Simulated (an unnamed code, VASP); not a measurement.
# AlCo in two plane-wave programs, part 2 of 2

Wanted: the spread between two codes on one cell, functional and k mesh. The cell is taken from a series of runs on this material, whose earlier steps may have relaxed, scaled, displaced or heated it; both programs get it as it stands.

VASP 6.6.1 and the unnamed code.

So far: Set-up; VASP: zone-centre phonons, LDA.

## (3) the unnamed code: zone-centre phonons, LDA

Level of this step: the unnamed code beside VASP: Kohn-Sham DFT, plane waves, LDA (unnamed code).

The unnamed code runs on its PAW soft_1 files.

The same cell, functional (in two slightly different forms), mesh and smearing now go to the unnamed code, which takes its cutoff from its data sets.

input.yaml reads:

```yaml
crystal:
  lattice:
    - [2.8212675355, 0.0, 0.0]
    - [0.0, 2.8212675355, 0.0]
    - [0.0, 0.0, 2.7711642106]
  atoms:
    - { symbol: Al, position: [0.0, 0.0, 0.0] }
    - { symbol: Co, position: [0.5, 0.5, 0.5] }
kpoints:
  mp_grid: { grid: [16, 16, 16] }
hamiltonian:
  xc: lda
  pseudopotentials: { kind: paw, paw: { folder: soft_1 }, xc_functional: pbe }
scf:
  occupations: { method: methfessel_paxton, width: 0.2 }
output:
  eigenvalues: true
phonons:
  method: dfpt
```

Run with:

```
$ dft run input.yaml --threads 4 --pin off --max-ram 10240MiB --backend cpu --events-out ev --progress --plain --runs-dir out
```

Numbers of over 12 decimals in the logs are rounded to 6 here.

The log of the run:

```text
zone centre: on kpoints.mp_grid the ground state, and the responses unless they are solved on pairs of k-points, stand on 729 of the mesh's 4096 k-points, reduced under 8 symmetry operations, with k and −k counted as one. Each operation leaves every solved displacement unchanged or reverses it
Engine: dft, x86_64-unknown-linux-gnu
Pseudopotentials: kind: paw
Pseudopotential: Al, paw, valence charge 3, recommended cutoff 420 eV (normal), soft_1/Al.paw
Pseudopotential: Co, paw, valence charge 17, recommended cutoff 420 eV (normal), soft_1/Co.paw
Functional definition: SPW92
  exchange = slater_x
  correlation = pw_c
Crystal: 2 atoms, lattice volume = 22.057 Å³
Basis set: ecut = 420 eV, 445 PW (Γ), exchange–correlation on 40×40×40 points (8 copies of the dense FFT grid, shifted against one another)
Bands: 14, of which v1, the nominal top of the filled ones, is band 10 counted from 1 (9 counted from 0)
Symmetry: 16 space group operations
k-points: 729 of 4096 (irreducible under 8 space group operations)
Non-local potential: Al, projectors of the file, l = 0: 2, l = 1: 2, l = 2: 1
Non-local potential: Co, projectors of the file, l = 0: 3, l = 1: 2, l = 2: 3, l = 3: 1
PAW form: soft (Blöchl's): semilocal exchange-correlation on the pseudo side does not see the compensation charge
PAW frozen core: Al, regenerated for the run's functional, and the local potential with it (the file was generated under x = pbe(κ = 0.804, μ = 0.219515), c = pbe(β = 0.066725))
PAW frozen core: Co, regenerated for the run's functional, and the local potential with it (the file was generated under x = pbe(κ = 0.804, μ = 0.219515), c = pbe(β = 0.066725))
PAW one-centre angular grid: Al, 110 points (default); XC on 64 Gauss nodes
PAW one-centre angular grid: Co, 590 points (default); XC on 64 Gauss nodes
Initial density: superposition of atomic densities (chi_scale 0.1, normalization cell, long waves kept (reshape's long-wave potential 0.00 eV rms))
Initial wavefunctions: pseudopotential atomic-orbital guess
Functional: x = slater, c = lda
SCF iter   1: F=—  HF=-5577.250570 eV  |F-HF|=—  |Δ(HF+E_count)|=         —  Δρ=7.19e-2  dr2=1.01e0  ethr=3.10e-3  ⟨swp⟩=4.1  Hψ=46500  notcnv=0
preconditioner: auto → none  [metal: Δε(μ)=0.019 eV  Ē_g=8.839 eV  σ=0.200 eV  W_gap=0.08  n_scr=6 (ndim 8)  ℏωp=27.4 eV  f_vac=0.000  D(μ)=0.91/eV (n_scr^D=6)  sad-step TF]
SCF iter   2: F=—  HF=-5577.212591 eV  |F-HF|=—  |Δ(HF+E_count)|=   3.80e-2  S|Δr|=    0.00e0  Δρ=7.93e-2  dr2=1.23e0  ethr=3.10e-3  ⟨swp⟩=1.0  Hψ=16040  notcnv=0
SCF iter   3: F=—  HF=-5577.004684 eV  |F-HF|=—  |Δ(HF+E_count)|=   2.08e-1  S|Δr|=    0.00e0  Δρ=1.38e-2  dr2=3.61e-2  ethr=3.10e-3  ⟨swp⟩=2.5  Hψ=15713  notcnv=0
SCF iter   4: F=—  HF=-5576.996995 eV  |F-HF|=—  |Δ(HF+E_count)|=   7.69e-3  S|Δr|=    0.00e0  Δρ=3.81e-3  dr2=2.52e-3  ethr=1.80e-4  ⟨swp⟩=1.1  Hψ=15657  notcnv=0  defer=16
SCF iter   5: F=—  HF=-5576.996351 eV  |F-HF|=—  |Δ(HF+E_count)|=   6.44e-4  S|Δr|=    0.00e0  Δρ=3.57e-4  dr2=2.50e-5  ethr=1.26e-5  ⟨swp⟩=1.9  Hψ=12423  notcnv=0  defer=16
SCF iter   6: F=—  HF=-5576.996339 eV  |F-HF|=—  |Δ(HF+E_count)|=   1.17e-5  S|Δr|=    0.00e0  Δρ=2.57e-5  dr2=9.38e-8  ethr=1.25e-7  ⟨swp⟩=2.5  Hψ=16687  notcnv=0  defer=16
SCF iter   7: F=—  HF=-5576.996333 eV  |F-HF|=—  |Δ(HF+E_count)|=   6.09e-6  S|Δr|=    0.00e0  Δρ=5.32e-6  dr2=2.20e-9  ethr=4.69e-10  ⟨swp⟩=2.1  Hψ=16866  notcnv=0  defer=16
SCF iter   8: F=—  HF=-5576.996333 eV  |F-HF|=—  |Δ(HF+E_count)|=   2.06e-9  S|Δr|=    0.00e0  Δρ=7.22e-7  dr2=5.16e-11  ethr=1.10e-11  ⟨swp⟩=2.3  Hψ=16583  notcnv=0  defer=16
SCF iter   9: F=-5576.996333 eV  HF=-5576.996333 eV  |F-HF|=9.09e-13  |Δ(HF+E_count)|=  3.00e-11  S|Δr|=    0.00e0  Δρ=5.93e-8  dr2=2.87e-13  ethr=1.00e-12  ⟨swp⟩=5.2  Hψ=43066  notcnv=0
SCF 1 converged in 9 iterations: F = -5576.996333 eV  dr2 = 2.87e-13
  greatest PAW one-centre occupation: 1.001 electrons in one spin orbital (limit 2), on the Co atom at site 1 (counted from 0), in its partial waves of l = 1
DFPT response loops at Γ: preconditioner auto → Kerker (q_TF=auto, 2.684 Å⁻¹) (partly filled bands, converged f_vac=0.000); β = 1.00, the filter's whole step (`scf.mixing.beta` (0.50) is not read by the response loops under this deck's `scf.mixing.preconditioner`; to damp them name `kerker` or `kerker_dos`, under which they read `scf.mixing.beta`, and type it under 1.00, their step now; both keys bind the ground state too); Broyden in place of MSR1
SCF converged after 9 iterations
Stability not checked: this state was not tested for a lower state beside it, because cold or Methfessel-Paxton smearing, or corrected tetrahedra, fill the levels in a way that the test cannot read (fill_not_monotonic; see scf.lower_state_search)
Free energy (F): -5576.996333 eV
Harris-Foulkes:  -5576.996333 eV  (|F-HF|=9.09e-13)
Internal energy: -5576.997240 eV  (E = F + TS)
E sigma→0 (E₀):  -5576.996560 eV
Entropy (-TS):   0.000906 eV (0.453 meV/atom)
Fermi energy:    14.980003 eV
Step filling:    the computed levels leave a gap of 0.0000 eV = 0.0 smearing widths at the electron count; against every level under it full and every level over it empty, smearing changes F+E_penalty+E_count by +0.401 meV and its σ→0 estimate by +0.175 meV
--- Per-component energies (eV) ---
  E_band       = -272.163887
  E_kinetic    = 324.317371
  E_local      = -3438.569220  (includes V_loc(G=0)·N_el)
  E_nonlocal   = 453.616621
  E_hartree    = 1554.796765
  E_xc         = -132.247903
  E_vxc        = -152.018280  (∫ρ·V_xc dr)
  E_paw        = -1958.885375  (= ΣΔE_a)
  E_vpaw       = -569.103872  (= ΣTr[D̂ρ^β])
  E_aug_tail   = -0.000019  (compensation charges beyond the density's cutoff)
  E_ewald      = -2380.499446
  E_core_change = 0.473968  (= ΣΔE_core)
  E_smearing   = 0.000906  (= −TS)
  E_closure    = -0.000000  (closes the sum)
  Σ components = -5576.996333   (vs F -5576.996333, Δ=0.00e0)
--- Band table (eV; the first three rows and the last of 729) ---
  k-point 0: bands = [... 6 lower, 11.7731, 14.0688, 14.1460, 14.1460, 20.9255, 20.9255, 21.6027, 23.8973]
  k-point 1: bands = [... 6 lower, 11.7727, 14.0740, 14.0986, 14.0986, 20.7692, 21.0365, 21.0365, 23.8850]
  k-point 2: bands = [... 6 lower, 11.8318, 13.9691, 13.9691, 14.0888, 19.3499, 21.3578, 21.3578, 23.8487]
  k-point 728: bands = [... 6 lower, 10.8355, 14.7041, 14.7752, 17.3473, 17.3473, 17.4173, 19.4433, 20.5132]
--- Phonons (Γ-DFPT): 4 representative perturbations + reference, on 729 of 4096 k-points (Σ response iterations 12) ---
  k mesh reduced under 8 symmetry operations, with k and −k counted as one. Each operation leaves every solved displacement unchanged or reverses it
  ASR residual: 2.201e-5 → 0.000e0 eV/Å²; symmetrization residual: 1.440e-6 eV/Å²
  ASR residual per site (eV/Å²): 1.64e-5 2.20e-5
  Γ frequencies (cm⁻¹): 0.00 0.00 0.00 337.89 338.40 338.40
  non-analytic LO–TO correction: not included (Born effective charges unavailable; polar crystals: no LO–TO splitting at Γ)
```

It took 1.8 min on 4 threads of AMD EPYC (Zen 3), shared host; peak memory 0.96 GiB.

## (4) Side by side

Known differences besides the potentials themselves: the two LDA forms differ slightly; the data sets hold 20 valence electrons in the unnamed code (on its PAW soft_1 files) and 12 in VASP; the cutoff is 420 eV in the unnamed code and 600 eV in VASP; VASP's log shows a relativistic correction to its local exchange, the unnamed code's none. Total energies have different zeros and are not compared.

Compared:

| quantity | unnamed code | VASP | difference |
| --- | --- | --- | --- |
| optical mode 1 (cm⁻¹) | 337.9 | 340.0 | -0.63 % |
| optical mode 2 to 3 (cm⁻¹) | 338.4 | 340.6 | -0.66 % |

Modes are paired by rising frequency, not by their patterns, so a pair may set unlike modes beside each other; they are those without the splitting of longitudinal modes.

## (5) What came out

- r.m.s. difference of the optical zone-centre modes, each program's sorted by frequency (zone-centre phonons, LDA): 2.2 cm⁻¹
- difference in optical mode 2 to 3 (zone-centre phonons, LDA): -0.7 %

What this shows: The r.m.s. difference of the optical zone-centre modes, each program's sorted by frequency is 2.2 cm⁻¹ (zone-centre phonons, LDA). The data sets hold unlike numbers of valence electrons (20 in the unnamed code and 12 in VASP), so part of the differences may come from the potentials. Among the rows given in per cent, the largest difference of the zone-centre phonons, LDA pair is in optical mode 2 to 3, -0.7 %. How closely two codes agree says nothing of how well the functional describes the real material.

[Lines on the potential files, build, host, timing and source positions are cut from VASP's logs without a mark.]

[Logs are printed without paths, hosts, clocks, repeated set-up lines and the standing remarks that a program may print on its own settings, such as how far it seeks lower states.]

[Hosts, paths, dates, database ids (printed as entryN), source tags and the programs' standing remarks are cut or masked in the printed files.]

[VASP runs that did not converge can be left out without a line of their own.]
